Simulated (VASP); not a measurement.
# HgPd in VASP: further runs, part 2 of 2

VASP 6.6.1. Earlier steps stand in the parts before.

### Step 4. Electric field gradients, PBEsol (equal xy, yz and zx shear strains of +1 %)

Contents of INCAR:

```
SYSTEM = HgPd
PREC = Accurate
ENCUT = 400
EDIFF = 1E-8
ISMEAR = -1
SIGMA = 0.05
LREAL = .FALSE.
LASPH = .TRUE.
NELM = 120
ALGO = Normal
ISIF = 2
LWAVE = .FALSE.
LCHARG = .FALSE.
GGA = PS
LEFG = .TRUE.
NBANDS = 18
GGA_COMPAT = .FALSE.
```

Contents of KPOINTS:

```
Automatic mesh
0
G
  11 11 9
  0 0 0
```

Contents of POSCAR:

```
HgPd
1.0
    3.0299525574      0.0151497628      0.0151497628
    0.0151497628      3.0299525574      0.0151497628
    0.0184600000      0.0184600000      3.6920000000
Hg Pd
1 1
Direct
    0.0000000000      0.0000000000      0.0000000000
    0.5000000000      0.5000000000      0.5000000000
```

Potentials or basis: VASP PAW PBE potentials, release 64 (Hg, Pd).

Started as:

```console
$ cat potpaw_PBE.64/Hg/POTCAR potpaw_PBE.64/Pd/POTCAR > POTCAR
$ mpirun -np 1 vasp_std > vasp.out
```

OUTCAR:

```text
SYSTEM = HgPd
   PREC = Accurate
   ENCUT = 400
   EDIFF = 1E-8
   ISMEAR = -1
   LREAL = .FALSE.
   LASPH = .TRUE.
   NELM = 120
   ISIF = 2
   GGA = PS

 ion  position               nearest neighbor table
   1  0.000  0.000  0.000-   2 2.82   2 2.82   2 2.82   2 2.82   2 2.82   2 2.82   2 2.86   2 2.86

   2  0.500  0.500  0.500-   1 2.82   1 2.82   1 2.82   1 2.82   1 2.82   1 2.82   1 2.86   1 2.86

  LATTYP: Found a base centered monoclinic cell.
 ALAT       =     4.3065315908
 B/A-ratio  =     0.9900252466
 C/A-ratio  =     0.8573238628
 COS(beta)  =    -0.0141062544

  Lattice vectors:

 A1 = (  -3.0299525574,  -0.0151497628,  -0.0151497628)
 A2 = (  -0.0151497628,  -3.0299525574,  -0.0151497628)
 A3 = (   0.0184600000,   0.0184600000,   3.6920000000)

Analysis of symmetry for initial positions (statically):
=====================================================================
 Subroutine PRICEL returns:
 Original cell was already a primitive cell.

[... 696 lines left out ...]
     3.029952557  0.015149763  0.015149763     0.330054592 -0.001642063 -0.001642063
     0.015149763  3.029952557  0.015149763    -0.001642063  0.330054592 -0.001642063
     0.018460000  0.018460000  3.692000000    -0.001347609 -0.001347609  0.270869381

 POSITION                                       TOTAL-FORCE (eV/Angst)
 -----------------------------------------------------------------------------------
      0.00000      0.00000      0.00000        -0.000000      0.000000      0.000000
      1.53178      1.53178      1.86115         0.000000     -0.000000      0.000000
 -----------------------------------------------------------------------------------
    total drift:                               -0.000000      0.000000      0.000000

  FREE ENERGIE OF THE ION-ELECTRON SYSTEM (eV)
  ---------------------------------------------------
  free  energy   TOTEN  =        -6.9840451329 eV

  energy  without entropy=       -6.9800967627  energy(sigma->0) =       -6.98207095

 Electric field gradients (V/A^2)
---------------------------------------------------------------------
 ion       V_xx      V_yy      V_zz      V_xy      V_xz      V_yz
---------------------------------------------------------------------
   1      41.016    41.016   -82.032     4.800     8.129     8.129
   2      -8.389    -8.389    16.779     2.249     1.718     1.718
---------------------------------------------------------------------

 Electric field gradients after diagonalization (V/A^2)
 (convention: |V_zz| > |V_xx| > |V_yy|)
----------------------------------------------------------------------
 ion       V_xx      V_yy      V_zz     asymmetry (V_yy - V_xx)/ V_zz
----------------------------------------------------------------------
   1      46.842    36.216   -83.057       0.128
   2     -10.638    -6.395    17.034       0.249
----------------------------------------------------------------------

           NMR quadrupolar parameters

 Cq : quadrupolar parameter    Cq=e*Q*V_zz/h
 eta: asymmetry parameters     (V_yy - V_xx)/ V_zz
 Q  : nuclear electric quadrupole moment in mb (millibarn)
----------------------------------------------------------------------
 ion       Cq(MHz)       eta       Q (mb)
----------------------------------------------------------------------
   1      -0.201       0.128       1.000
   2       0.041       0.249       1.000
----------------------------------------------------------------------
```

OSZICAR:

```text
N       E                     dE             d eps       ncg     rms          rms(c)
DAV:   1     0.125973386006E+03    0.12597E+03   -0.10217E+04 11224   0.989E+02
DAV:   2    -0.486728226009E+01   -0.13084E+03   -0.12419E+03 11252   0.266E+02
DAV:   3    -0.735957203214E+01   -0.24923E+01   -0.24848E+01 12294   0.414E+01
DAV:   4    -0.737028217999E+01   -0.10710E-01   -0.10709E-01 12006   0.246E+00
DAV:   5    -0.737042111353E+01   -0.13893E-03   -0.13893E-03 11868   0.314E-01    0.989E+00
DAV:   6    -0.703154928360E+01    0.33887E+00   -0.57433E-01 11626   0.123E+01    0.743E+00
DAV:   7    -0.699486427073E+01    0.36685E-01   -0.20040E-01 11366   0.397E+00    0.286E+00
DAV:   8    -0.698581213886E+01    0.90521E-02   -0.40590E-02 11408   0.218E+00    0.126E+00
DAV:   9    -0.698406253650E+01    0.17496E-02   -0.82437E-03 11430   0.127E+00    0.161E-01
DAV:  10    -0.698404447788E+01    0.18059E-04   -0.23047E-04 11504   0.125E-01    0.584E-02
DAV:  11    -0.698404545314E+01   -0.97526E-06   -0.35478E-05 11672   0.564E-02    0.542E-03
DAV:  12    -0.698404499433E+01    0.45881E-06   -0.23756E-06 11608   0.212E-02    0.530E-03
DAV:  13    -0.698404513241E+01   -0.13807E-06   -0.18276E-07 11988   0.573E-03    0.646E-04
DAV:  14    -0.698404513290E+01   -0.48817E-09   -0.10444E-08  6190   0.121E-03
   1 F= -.69840451E+01 E0= -.69820709E+01  d E =-.394837E-02
```

Wall time 84 s (1 thread of Intel Xeon 8481C, shared host); peak memory 0.24 GiB.

What came out:

```
Free energy                             : -6.9840 eV
Pressure                                : 1.0 GPa
Band gap on the k mesh                  : zero (bands 11 and 12 overlap by 3.34 eV)
Largest electric field gradient by atom : Hg -83.1; Pd +17.0 V/Å²
```

Electric field gradients, principal values (V/Å²):
| atom | least | middle | greatest (by size) |
| --- | --- | --- | --- |
| 1 Hg | 36.216 | 46.842 | -83.057 |
| 2 Pd | -6.395 | -10.638 | 17.034 |

Caveat: the cell differs from its parent crystal (equal xy, yz and zx shear strains of +1 %); without QUAD_EFG the Cq values of the log hold for a quadrupole moment of 1 mb, not for the nuclei; the PAW data sets were made with another functional, which shifts forces and pressure a little; spin-orbit coupling is left out, which moves the levels of the heavy elements.

### Step 5. Electric field gradients, PBEsol (equal xy, yz and zx shear strains of +2 %)

Contents of INCAR:

```
PREC = Accurate
ENCUT = 400
EDIFF = 1E-8
ISMEAR = -1
SIGMA = 0.05
LREAL = F
LASPH = T
NELM = 120
ALGO = Normal
ISIF = 2
LWAVE = F
LCHARG = F
GGA = PS
LEFG = T
NBANDS = 18
GGA_COMPAT = F
```

Contents of KPOINTS:

```
regular mesh
0
Gamma
  11 11 9
```

Contents of POSCAR:

```
HgPd
1.0
    3.0299525574      0.0302995256      0.0302995256
    0.0302995256      3.0299525574      0.0302995256
    0.0369200000      0.0369200000      3.6920000000
Hg Pd
1 1
Direct
    0.0000000000      0.0000000000      0.0000000000
    0.5000000000      0.5000000000      0.5000000000
```

Potentials or basis: VASP PAW PBE potentials, release 64 (Hg, Pd).

Started as:

```console
$ cat potpaw_PBE.64/Hg/POTCAR potpaw_PBE.64/Pd/POTCAR > POTCAR
$ mpirun -np 1 vasp_std > vasp.out
```

OUTCAR:

```text
PREC = Accurate
   ENCUT = 400
   EDIFF = 1E-8
   ISMEAR = -1
   LREAL = F
   LASPH = T
   NELM = 120
   ISIF = 2
   GGA = PS

 ion  position               nearest neighbor table
   1  0.000  0.000  0.000-   2 2.80   2 2.80   2 2.81   2 2.81   2 2.81   2 2.81   2 2.88   2 2.88

   2  0.500  0.500  0.500-   1 2.80   1 2.80   1 2.81   1 2.81   1 2.81   1 2.81   1 2.88   1 2.88

  LATTYP: Found a base centered monoclinic cell.
 ALAT       =     4.3282742367
 B/A-ratio  =     0.9801019455
 C/A-ratio  =     0.8530811542
 COS(beta)  =    -0.0281386778
[... 720 lines left out ...]
  ---------------------------------------------------
  free  energy   TOTEN  =        -6.9788042107 eV

  energy  without entropy=       -6.9751123391  energy(sigma->0) =       -6.97695827

 Electric field gradients (V/A^2)
---------------------------------------------------------------------
 ion       V_xx      V_yy      V_zz      V_xy      V_xz      V_yz
---------------------------------------------------------------------
   1      40.462    40.462   -80.924     8.732    16.483    16.483
   2      -8.523    -8.523    17.047     3.931     3.645     3.645
---------------------------------------------------------------------

 Electric field gradients after diagonalization (V/A^2)
 (convention: |V_zz| > |V_xx| > |V_yy|)
----------------------------------------------------------------------
 ion       V_xx      V_yy      V_zz     asymmetry (V_yy - V_xx)/ V_zz
----------------------------------------------------------------------
   1      53.244    31.730   -84.974       0.253
   2     -12.454    -5.757    18.212       0.368
----------------------------------------------------------------------

           NMR quadrupolar parameters

 Cq : quadrupolar parameter    Cq=e*Q*V_zz/h
 eta: asymmetry parameters     (V_yy - V_xx)/ V_zz
 Q  : nuclear electric quadrupole moment in mb (millibarn)
----------------------------------------------------------------------
 ion       Cq(MHz)       eta       Q (mb)
----------------------------------------------------------------------
   1      -0.205       0.253       1.000
   2       0.044       0.368       1.000
----------------------------------------------------------------------
```

It took 90 s on 1 thread of Intel Xeon 8481C, shared host; peak memory 0.24 GiB.

Results:

```yaml
Free_energy: -6.9788 eV
Pressure: 1.1 GPa
Band_gap_on_the_k_mesh: zero (bands 11 and 12 overlap by 3.38 eV)
Largest_electric_field_gradient_by_atom: Hg -85.0; Pd +18.2 V/Å²
```

Electric field gradients, principal values (V/Å²):
| atom | least | middle | greatest (by size) |
| --- | --- | --- | --- |
| 1 Hg | 31.730 | 53.244 | -84.974 |
| 2 Pd | -5.757 | -12.454 | 18.212 |

Caveat: the cell differs from its parent crystal (equal xy, yz and zx shear strains of +2 %); without QUAD_EFG the Cq values of the log hold for a quadrupole moment of 1 mb, not for the nuclei; the PAW data sets were made with another functional, which shifts forces and pressure a little; spin-orbit coupling is left out, which moves the levels of the heavy elements.

### Step 6. Overview

| cell | gap on the mesh (eV) | pressure (GPa) |
| --- | --- | --- |
| a = 3.030, b = 3.030, c = 3.729 Å, 2 atoms | none | -0.6 |
| a = 3.030, b = 3.030, c = 3.692 Å, angles 90.6°, 2 atoms | none | 1.0 |
| a = 3.030, b = 3.030, c = 3.692 Å, angles 89.4°, 2 atoms | none | 1.0 |
| a = 3.030, b = 3.030, c = 3.692 Å, angles 88.8°, 2 atoms | none | 1.1 |

Alike in all rows: task electric field gradients; level PBEsol; potentials or basis VASP PAW PBE potentials, release 64 (Hg, Pd); no spin polarisation; k mesh 11 × 11 × 9; cutoff (eV) 400; smearing fermi-dirac 0.05 eV.

Caveats: the PAW data sets were made with another functional, which shifts forces and pressure a little; spin-orbit coupling is left out, which moves the levels of the heavy elements.

Total energies depend on the potentials used, so only differences within one code and one set of settings carry meaning.
